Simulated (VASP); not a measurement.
# V2CuO6: structure and properties in VASP, part 2 of 5

What structure and properties does r2SCAN give V2CuO6, and how near are they to the measured ones? The start is a computed cell from the Materials Project.

VASP 6.6.1; r2SCAN, spin-polarised from a ferromagnetic start; plane waves and PAW (V_sv, Cu, O).

So far. Step 2 (First try): The fault in the input: ionic step far too long (POTIM = 3.0 and IBRION = 1). Lower POTIM, or use IBRION = 2.

## 3. Full relaxation (r2SCAN)

The start need not lie at this functional's minimum. ISIF = 3 frees volume, shape and positions, and EDIFFG sets the threshold on forces and stress at which the search stops.

INCAR reads:

```
SYSTEM = V2CuO6
PREC = Accurate
ENCUT = 520
EDIFF = 1E-06
NELM = 100
ISMEAR = 0
SIGMA = 0.05
LREAL = .FALSE.
ALGO = Normal
METAGGA = R2SCAN
LASPH = .TRUE.
NBANDS = 53
ISPIN = 2
MAGMOM = 2 2 0.6 0 0 0 0 0 0
LMAXMIX = 4
LORBIT = 11
LWAVE = .FALSE.
LCHARG = .FALSE.
KPAR = 8
IBRION = 2
NSW = 60
ISIF = 3
EDIFFG = -0.01
```

POSCAR reads:

```
V2CuO6
1.0
    3.6543917210      0.0000000000      0.0000000000
    1.3693141880      4.7753053801      0.0000000000
    0.5480755728      1.4656840065      6.6129012833
V Cu O
2 1 6
Direct
    0.1989040000      0.5609090000      0.6759640000
    0.8010960000      0.4390910000      0.3240360000
    0.0000000000      0.0000000000      0.0000000000
    0.0668750000      0.8799460000      0.7492270000
    0.9331250000      0.1200540000      0.2507730000
    0.2695330000      0.2905740000      0.8840410000
    0.7304670000      0.7094260000      0.1159590000
    0.2852290000      0.4451080000      0.4058540000
    0.7147710000      0.5548920000      0.5941460000
```

KPOINTS reads:

```
Automatic mesh
0
Gamma
6 5 4
0 0 0
```

Potentials, in the order of the species: V_sv, Cu and O (PBE family, release 64).

On the command line:

```bash
> mpirun -np 8 vasp_std
```

The program printed:

```text
[banner, memory and clock lines left out]
running    8 mpi-ranks, on    1 nodes
 distrk:  each k-point on    1 cores,    8 groups
 distr:  one band on    1 cores,    1 groups

 POSCAR found type information on POSCAR V CuO
 POSCAR found :  3 types and       9 ions
 [... a notice as in an earlier step ...]

 [... a notice as in an earlier step ...]

 LDA part: xc-table for (None), standard interpolation
 POSCAR, INCAR and KPOINTS ok, starting setup
 FFT: planning ... GRIDC
 FFT: planning ... GRID_SOFT
 FFT: planning ... GRID
 WAVECAR not read
 entering main loop
       N       E                     dE             d eps       ncg     rms          rms(c)
[... 20 cycles as in an earlier step ...]
   1 F= -.93856230E+02 E0= -.93856230E+02  d E =-.938562E+02  mag=     1.0000
 curvature:   0.00 expect dE= 0.000E+00 dE for cont linesearch  0.000E+00
 trial: gam= 0.00000 g(F)=  0.276E+00 g(S)=  0.542E+00 ort = 0.000E+00 (trialstep = 0.100E+01)
 search vector abs. value=  0.818E+00
 bond charge predicted
       N       E                     dE             d eps       ncg     rms          rms(c)
DAV:   1    -0.982228785155E+02   -0.43666E+01   -0.20427E+02 17932   0.146E+02    0.387E+01
DAV:   2    -0.937661346724E+02    0.44567E+01   -0.19805E+01 17539   0.608E+01    0.945E+00
DAV:   3    -0.932546016952E+02    0.51153E+00   -0.38217E+00 18031   0.453E+01    0.112E+01
DAV:   4    -0.930777260771E+02    0.17688E+00   -0.14025E+00 16447   0.123E+01    0.236E+00
DAV:   5    -0.930255014063E+02    0.52225E-01   -0.20912E-01 19979   0.112E+01    0.145E+00
DAV:   6    -0.930207056837E+02    0.47957E-02   -0.11451E-01 17759   0.230E+00    0.583E-01
DAV:   7    -0.930181703711E+02    0.25353E-02   -0.96745E-03 19295   0.211E+00    0.235E-01
DAV:   8    -0.930180515978E+02    0.11877E-03   -0.53519E-03 17917   0.433E-01    0.156E-01
DAV:   9    -0.930180569798E+02   -0.53820E-05   -0.17722E-04 18455   0.192E-01    0.623E-02
DAV:  10    -0.930180432391E+02    0.13741E-04   -0.98552E-05 15566   0.569E-02    0.122E-02
DAV:  11    -0.930180442232E+02   -0.98414E-06   -0.80007E-06 16686   0.326E-02
   2 F= -.93018044E+02 E0= -.93018044E+02  d E =0.838186E+00  mag=     1.0000
[... from here on, the cycles between the ionic steps are left out ...]
   3 F= -.93975012E+02 E0= -.93975012E+02  d E =-.118782E+00  mag=     1.0000
   4 F= -.93975137E+02 E0= -.93975137E+02  d E =-.118907E+00  mag=     1.0000
   5 F= -.93972019E+02 E0= -.93972019E+02  d E =0.311826E-02  mag=     1.0000
   6 F= -.93996115E+02 E0= -.93996115E+02  d E =-.209783E-01  mag=     1.0000
   7 F= -.93998230E+02 E0= -.93998230E+02  d E =-.211477E-02  mag=     1.0000
   8 F= -.93998243E+02 E0= -.93998243E+02  d E =-.212735E-02  mag=     1.0000
   9 F= -.93999822E+02 E0= -.93999822E+02  d E =-.157932E-02  mag=     1.0000
  10 F= -.94002901E+02 E0= -.94002901E+02  d E =-.465849E-02  mag=     1.0000
  11 F= -.94001490E+02 E0= -.94001490E+02  d E =-.324763E-02  mag=     1.0000
  12 F= -.94003541E+02 E0= -.94003541E+02  d E =-.529853E-02  mag=     1.0000
  13 F= -.94005483E+02 E0= -.94005483E+02  d E =-.194199E-02  mag=     1.0000
  14 F= -.94007617E+02 E0= -.94007617E+02  d E =-.407565E-02  mag=     1.0000
  15 F= -.94009272E+02 E0= -.94009272E+02  d E =-.165519E-02  mag=     1.0000
  16 F= -.94009953E+02 E0= -.94009953E+02  d E =-.233577E-02  mag=     1.0000
  17 F= -.94010056E+02 E0= -.94010056E+02  d E =-.243947E-02  mag=     1.0000
  18 F= -.94011639E+02 E0= -.94011639E+02  d E =-.158244E-02  mag=     1.0000
  19 F= -.94011980E+02 E0= -.94011980E+02  d E =-.192379E-02  mag=     1.0000
  20 F= -.94012524E+02 E0= -.94012524E+02  d E =-.543702E-03  mag=     1.0000
  21 F= -.94013176E+02 E0= -.94013176E+02  d E =-.119557E-02  mag=     1.0000
  22 F= -.94013487E+02 E0= -.94013487E+02  d E =-.311326E-03  mag=     1.0000
  23 F= -.94013487E+02 E0= -.94013487E+02  d E =-.311451E-03  mag=     1.0000
  24 F= -.94013608E+02 E0= -.94013608E+02  d E =-.121192E-03  mag=     1.0000
  25 F= -.94013760E+02 E0= -.94013760E+02  d E =-.272444E-03  mag=     1.0000
  26 F= -.94013876E+02 E0= -.94013876E+02  d E =-.116684E-03  mag=     1.0000
  27 F= -.94013933E+02 E0= -.94013933E+02  d E =-.173704E-03  mag=     1.0000
  28 F= -.94013991E+02 E0= -.94013991E+02  d E =-.570965E-04  mag=     1.0000
  29 F= -.94014016E+02 E0= -.94014016E+02  d E =-.822689E-04  mag=     1.0000
  30 F= -.94014037E+02 E0= -.94014037E+02  d E =-.212160E-04  mag=     1.0000
  31 F= -.94014090E+02 E0= -.94014090E+02  d E =-.744860E-04  mag=     1.0000
  32 F= -.94014167E+02 E0= -.94014167E+02  d E =-.151618E-03  mag=     1.0000
  33 F= -.94014174E+02 E0= -.94014174E+02  d E =-.157813E-03  mag=     1.0000
  34 F= -.94014195E+02 E0= -.94014195E+02  d E =-.179176E-03  mag=     1.0000
  35 F= -.94014249E+02 E0= -.94014249E+02  d E =-.541494E-04  mag=     1.0000
  36 F= -.94014320E+02 E0= -.94014320E+02  d E =-.124955E-03  mag=     1.0000
  37 F= -.94014374E+02 E0= -.94014374E+02  d E =-.545704E-04  mag=     1.0000
  38 F= -.94014392E+02 E0= -.94014392E+02  d E =-.724443E-04  mag=     1.0000
  39 F= -.94014453E+02 E0= -.94014453E+02  d E =-.602605E-04  mag=     1.0000
  40 F= -.94014481E+02 E0= -.94014481E+02  d E =-.890675E-04  mag=     1.0000
  41 F= -.94014499E+02 E0= -.94014499E+02  d E =-.179111E-04  mag=     1.0000
  42 F= -.94014503E+02 E0= -.94014503E+02  d E =-.219473E-04  mag=     1.0000
  43 F= -.94014509E+02 E0= -.94014509E+02  d E =-.274052E-04  mag=     1.0000
  44 F= -.94014507E+02 E0= -.94014507E+02  d E =-.259549E-04  mag=     1.0000
 curvature:  -4.96 expect dE=-0.449E-03 dE for cont linesearch -0.135E-06
 trial: gam= 1.27517 g(F)=  0.393E-04 g(S)=  0.512E-04 ort = 0.247E-05 (trialstep = 0.243E+00)
 search vector abs. value=  0.462E-03
 bond charge predicted
       N       E                     dE             d eps       ncg     rms          rms(c)
DAV:   1    -0.940145536315E+02   -0.45671E-04   -0.69434E-03 13997   0.609E-01    0.854E-02
DAV:   2    -0.940145448331E+02    0.87984E-05   -0.36911E-04 15592   0.223E-01    0.482E-02
DAV:   3    -0.940145325487E+02    0.12284E-04   -0.67667E-05 15277   0.824E-02    0.314E-02
DAV:   4    -0.940145263400E+02    0.62087E-05   -0.26109E-05 18659   0.840E-02    0.104E-02
DAV:   5    -0.940145263773E+02   -0.37335E-07   -0.36946E-06 10738   0.490E-02
  45 F= -.94014526E+02 E0= -.94014526E+02  d E =-.190807E-04  mag=     1.0000
 trial-energy change:   -0.000019  1 .order   -0.000015   -0.000023   -0.000007
 step:   0.2801(harm=  0.3478)  dis= 0.00042  next Energy=   -94.014527 (dE=-0.196E-04)
 reached required accuracy - stopping structural energy minimisation
```

Wall time 70 min (8 MPI ranks of Intel Xeon 6975P-C (Granite Rapids), shared host); peak memory 5.7 GiB; 9.1 h of CPU time.

OUTCAR, selected parts (step 3):

```text
ion  position               nearest neighbor table
   1  0.199  0.561  0.676-   6 1.69   4 1.70   9 1.91   9 1.92   8 2.02
   2  0.801  0.439  0.324-   7 1.69   5 1.70   8 1.91   8 1.92   9 2.02
   3  0.000  0.000  0.000-   4 1.91   5 1.91   6 1.95   7 1.95
   4  0.067  0.880  0.749-   1 1.70   3 1.91
   5  0.933  0.120  0.251-   2 1.70   3 1.91
   6  0.270  0.291  0.884-   1 1.69   3 1.95
   7  0.730  0.709  0.116-   2 1.69   3 1.95
   8  0.285  0.445  0.406-   2 1.91   2 1.92   1 2.02
   9  0.715  0.555  0.594-   1 1.91   1 1.92   2 2.02

  LATTYP: Found a triclinic cell.
 ALAT       =    10.9900553079
 B/A-ratio  =     0.3325180464
 C/A-ratio  =     1.2153276537
 COS(alpha) =     0.0204516656
 COS(beta)  =     0.6525323132
 COS(gamma) =     0.7397617054

 Subroutine GETGRP returns: Found  2 space group operations
 (whereof  2 operations were pure point group operations)

The static configuration has the point symmetry S_2 .

 Found     62 irreducible k-points:

   k-points           NKPTS =     62   k-points in BZ     NKDIM =     62   number of bands    NBANDS=     53

   dimension x,y,z NGX =    28 NGY =   40 NGZ =   54
   dimension x,y,z NGXF=    56 NGYF=   80 NGZF=  108

   ENCUT  =  520.0 eV  38.22 Ry    6.18 a.u.   6.79  9.24 12.64*2*pi/ulx,y,z

   NELECT =      73.0000    total number of electrons

 k-points in reciprocal lattice and weights: Automatic mesh
   0.00000000  0.00000000  0.00000000       0.008
   0.16666667 -0.00000000  0.00000000       0.017
   0.33333333  0.00000000  0.00000000       0.017
   0.50000000 -0.00000000  0.00000000       0.008
   0.00000000  0.20000000 -0.00000000       0.017
   0.16666667  0.20000000  0.00000000       0.017
   0.33333333  0.20000000  0.00000000       0.017
   0.50000000  0.20000000  0.00000000       0.017
  -0.33333333  0.20000000 -0.00000000       0.017
[...]
-0.33333333  0.40000000  0.50000000       0.017
  -0.16666667  0.40000000  0.50000000       0.017

 average (electrostatic) potential at core
       1 -83.7898       2 -83.7898       3 -74.1758       4 -75.9984       5 -75.9984
       6 -76.1558       7 -76.1558       8 -76.0570       9 -76.0570

 E-fermi :   2.3422

 spin component 1
 k-point     1 :       0.0000    0.0000    0.0000
  band No.  band energies     occupation
    ...
     33       0.3732      1.00000
     34       0.5253      1.00000
     35       0.6012      1.00000
     36       1.0900      1.00000
     37       1.6157      1.00000
     38       4.3699      0.00000
     39       4.8369      0.00000
     40       5.3093      0.00000
     41       5.5249      0.00000
     42       5.8769      0.00000
    ...

 k-point     2 :       0.1667   -0.0000    0.0000
  band No.  band energies     occupation
    ...
     33       0.4706      1.00000
     34       0.6291      1.00000
     35       0.7912      1.00000
     36       0.9411      1.00000
     37       1.5631      1.00000
     38       4.6084      0.00000
     39       4.8595      0.00000
     40       4.9067      0.00000
     41       5.0632      0.00000
     42       5.5609      0.00000
    ...

 k-point     3 :       0.3333    0.0000    0.0000
  band No.  band energies     occupation
    ...
     33       0.5590      1.00000
     34       0.6779      1.00000
     35       0.7566      1.00000
     36       1.1877      1.00000
     37       1.5865      1.00000
     38       4.3092      0.00000
     39       4.3653      0.00000
     40       5.0912      0.00000
     41       5.2339      0.00000
     42       5.6745      0.00000
    ...

 k-point     4 :       0.5000   -0.0000    0.0000
  band No.  band energies     occupation
    ...
     33       0.5202      1.00000
     34       0.6038      1.00000
     35       0.7432      1.00000
     36       1.1637      1.00000
     37       1.6666      1.00000
     38       4.2034      0.00000
     39       4.2134      0.00000
     40       5.2995      0.00000
     41       5.3902      0.00000
     42       5.9320      0.00000
    ...

 k-point     5 :       0.0000    0.2000   -0.0000
  band No.  band energies     occupation
    ...
     33       0.5205      1.00000
     34       0.6711      1.00000
     35       0.7670      1.00000
     36       1.0643      1.00000
     37       1.6212      1.00000
     38       4.4514      0.00000
     39       4.8117      0.00000
     40       5.2818      0.00000
     41       5.5228      0.00000
     42       5.8026      0.00000
    ...

 k-point     6 :       0.1667    0.2000    0.0000
  band No.  band energies     occupation
    ...
     33       0.6134      1.00000
     34       0.6712      1.00000
     35       0.8451      1.00000
     36       1.0629      1.00000
     37       1.5112      1.00000
     38       4.6131      0.00000
     39       4.8406      0.00000
     40       4.8980      0.00000
     41       5.0946      0.00000
     42       5.5576      0.00000
    ...

  Total       -0.0107965      0.0187183      0.0425147      0.0051553     -0.0089995     -0.0022460
  in kB       -0.1594133      0.2763808      0.6277414      0.0761189     -0.1328796     -0.0331621
  external PRESSURE =       0.2482363 kB  Pullay stress =       0.0000000 kB

  energy-cutoff  :      520.00
  volume of cell :      108.51
      direct lattice vectors                 reciprocal lattice vectors
     3.582545357  0.026645845 -0.046491086     0.279731276 -0.082204743 -0.000869651
     1.377980454  4.688793266  0.026660062    -0.002235398  0.214212806 -0.049483341
     0.461606400  1.502206622  6.482181960     0.002015464 -0.001470603  0.154466321

 POSITION                                       TOTAL-FORCE (eV/Angst)
 -----------------------------------------------------------------------------------
      1.82540      3.65179      4.39638        -0.003301      0.005385     -0.001705
      3.59673      2.56586      2.06597         0.003301     -0.005385      0.001705
      0.00000      0.00000     -0.00000        -0.000000     -0.000000      0.000000
      1.81198      5.25485      4.86436        -0.005115     -0.000137     -0.007434
      3.61016      0.96280      1.59799         0.005115      0.000137      0.007434
      1.84001      2.69062      5.75570         0.003786      0.003352      0.002836
      3.58213      3.52702      0.70665        -0.003786     -0.003352     -0.002836
      1.81140      2.71564      2.62497        -0.000336     -0.001785      0.000195
      3.61074      3.50201      3.83739         0.000336      0.001785     -0.000195
 -----------------------------------------------------------------------------------
    total drift:                               -0.000000     -0.000000      0.000000

  FREE ENERGIE OF THE ION-ELECTRON SYSTEM (eV)
  ---------------------------------------------------
  free  energy   TOTEN  =       -94.0145263773 eV

  energy  without entropy=      -94.0145263773  energy(sigma->0) =      -94.01452638

 reached required accuracy - stopping structural energy minimisation

 total charge
# of ion       s       p       d       tot
------------------------------------------
    1        2.367   6.418   3.113  11.898
    2        2.367   6.418   3.113  11.898
    3        0.348   0.396   9.044   9.787
    4        1.590   3.442   0.000   5.031
    5        1.590   3.442   0.000   5.031
    6        1.592   3.435   0.000   5.027
    7        1.592   3.435   0.000   5.027
    8        1.575   3.531   0.000   5.106
    9        1.575   3.531   0.000   5.106
--------------------------------------------------
tot         14.595  34.047  15.270  63.912

 magnetization (x)
# of ion       s       p       d       tot
------------------------------------------
    1        0.002   0.003   0.036   0.042
    2        0.002   0.003   0.036   0.042
    3       -0.002  -0.003   0.645   0.641
    4        0.005   0.055   0.000   0.060
    5        0.005   0.055   0.000   0.060
    6        0.005   0.057   0.000   0.062
    7        0.005   0.057   0.000   0.062
    8        0.000   0.006   0.000   0.006
    9        0.000   0.006   0.000   0.006
--------------------------------------------------
tot          0.023   0.237   0.718   0.979

[... 6 further parts left out ...]
```

CONTCAR:

```
V2CuO6
   1.00000000000000
     3.5825453572120325    0.0266458448250998   -0.0464910856433134
     1.3779804541958589    4.6887932664047627    0.0266600617132561
     0.4616063995882413    1.5022066223179089    6.4821819596958594
  V               Cu              O
     2     1     6
Direct
     0.2066041734064519    0.5606313499246288    0.6774020403685230
     0.7933958265935481    0.4393686500753714    0.3225979596314769
     0.0000000000000000    0.0000000000000000    0.0000000000000000
     0.0706628078496809    0.8809002491696659    0.7473038778737835
     0.9293371921503193    0.1190997508303340    0.2526961221262164
     0.2885195812657755    0.2874416344964724    0.8888130900224639
     0.7114804187342242    0.7125583655035276    0.1111869099775361
     0.2811830150414336    0.4477831023338286    0.4051259495775848
     0.7188169849585666    0.5522168976661715    0.5948740504224150
```

The magnetic state follows from one typed start and may not be the lowest. Experiment finds antiferromagnetic order in this phase (below 22.6 K, arxiv:cond-mat/0004213), so this ferromagnetic run describes another state. The gap is read on the k-mesh alone, so it is an upper bound where the band edges lie off the mesh. Direct gaps are counted within one spin. The valence top and the conduction bottom belong to opposite spins. The PAW data sets were made with PBE, which is usual practice but a small mismatch for other functionals. The run keeps the 2 symmetry operations of its start, so it cannot find a distortion of lower symmetry.

Relaxation path (22 of 45):

| step | energy less that of the first step (eV) | largest force (eV/Å) | pressure (GPa) | volume (Å³) |
| --- | --- | --- | --- | --- |
| 1 | 0.0000 | 1.0678 | -8.00 | 115.40 |
| 3 | -0.1188 | 0.6153 | -1.88 | 112.43 |
| 5 | -0.1158 | 0.9092 | 1.62 | 109.51 |
| 7 | -0.1420 | 0.2306 | 0.30 | 110.61 |
| 9 | -0.1436 | 0.1905 | 0.24 | 110.56 |
| 11 | -0.1453 | 0.2211 | 0.07 | 109.83 |
| 14 | -0.1514 | 0.1902 | -0.30 | 109.95 |
| 16 | -0.1537 | 0.1590 | -0.72 | 109.56 |
| 18 | -0.1554 | 0.0779 | -0.19 | 109.22 |
| 20 | -0.1563 | 0.0680 | 0.09 | 108.91 |
| 22 | -0.1573 | 0.0425 | 0.06 | 108.79 |
| 24 | -0.1574 | 0.0291 | 0.01 | 108.78 |
| 26 | -0.1576 | 0.0176 | 0.01 | 108.75 |
| 28 | -0.1578 | 0.0185 | -0.01 | 108.73 |
| 30 | -0.1578 | 0.0441 | -0.03 | 108.74 |
| 32 | -0.1579 | 0.0222 | -0.09 | 108.74 |
| 35 | -0.1580 | 0.0278 | -0.09 | 108.71 |
| 37 | -0.1581 | 0.0178 | 0.07 | 108.57 |
| 39 | -0.1582 | 0.0194 | 0.02 | 108.55 |
| 41 | -0.1583 | 0.0109 | -0.01 | 108.55 |
| 43 | -0.1583 | 0.0224 | -0.07 | 108.53 |
| 45 | -0.1583 | 0.0090 | 0.02 | 108.51 |

| cell as run | before | after | change |
| --- | --- | --- | --- |
| a (Å) | 3.654 | 3.583 | -2.0 % |
| b (Å) | 4.968 | 4.887 | -1.6 % |
| c (Å) | 6.796 | 6.670 | -1.8 % |
| α (°) | 76.73 | 76.06 | -0.9 % |
| β (°) | 85.37 | 86.66 | +1.5 % |
| γ (°) | 74.00 | 73.20 | -1.1 % |
| volume (Å³/atom) | 12.82 | 12.06 | -6.0 % |

The atoms that moved most (Å, as changes of fractional coordinates times the final cell):

| atom | dx | dy | dz | length |
| --- | --- | --- | --- | --- |
| O7 | -0.066 | 0.007 | -0.030 | 0.073 |
| O6 | 0.066 | -0.007 | 0.030 | 0.073 |
| V1 | 0.028 | 0.001 | 0.009 | 0.029 |
| V2 | -0.028 | -0.001 | -0.009 | 0.029 |
| O4 | 0.014 | 0.002 | -0.013 | 0.019 |
| O5 | -0.014 | -0.002 | 0.013 | 0.019 |
| O9 | 0.011 | -0.011 | 0.004 | 0.017 |
| O8 | -0.011 | 0.011 | -0.004 | 0.017 |

Final coordinates:

```
V Cu O
1.0
     3.58255    0.02665   -0.04649
     1.37798    4.68879    0.02666
     0.46161    1.50221    6.48218
V Cu O
2 1 6
Cartesian
  1.8254 3.6518 4.3964
  3.5967 2.5659 2.0660
  0.0000 0.0000 0.0000
  1.8120 5.2548 4.8644
  3.6102 0.9628 1.5980
  1.8400 2.6906 5.7557
  3.5821 3.5270 0.7067
  1.8114 2.7156 2.6250
  3.6107 3.5020 3.8374
```

A gap read on the k-mesh alone can miss the band edges.

This step gave:

```yaml
electrons: 73
bands: 53
irreducible_k_points: 62
symmetry_operations: 2
free_energy_toten: -94.0145 eV
fermi_energy: 2.342 eV
pressure: 0.02482 GPa
moment_of_the_cell_from_the_last_line_of_the_log: 1 μB
metallic: no
valence_top_at_k: 0.5, 0, 0.5
conduction_bottom_at_k: 0.3333, 0, 0
least_direct_gap_on_the_k_mesh_within_one_spin: 1.626 eV
scf_cycles_over_all_ionic_steps: 335
gap_on_the_k_mesh: 1.276 eV
```

Spin moment in the PAW sphere by atom:

| atom | spin moment in the PAW sphere (μB) |
| --- | --- |
| V1 | 0.042 |
| V2 | 0.042 |
| Cu3 | 0.641 |
| O4 | 0.060 |
| O5 | 0.060 |
| O6 | 0.062 |
| O7 | 0.062 |
| O8 | 0.006 |
| O9 | 0.006 |

It ends with a largest force of 0.009 eV/Å and a pressure of 0.02 GPa.

(Part 2 of 5 ends here.)

[Lines on the potential files, build, host, timing and source positions are cut from VASP's logs without a mark.]

[Logs are printed without paths, hosts, clocks, repeated set-up lines and the standing remarks that a program may print on its own settings, such as how far it seeks lower states.]

[Hosts, paths, dates, database ids (printed as entryN), source tags and the programs' standing remarks are cut or masked in the printed files.]

[A measured line is paired with the nearest computed mode of its activity, which favours agreement.]

[In band tables of VASP the shares of atoms and orbitals are scaled to a sum of 1 inside the atoms' spheres.]
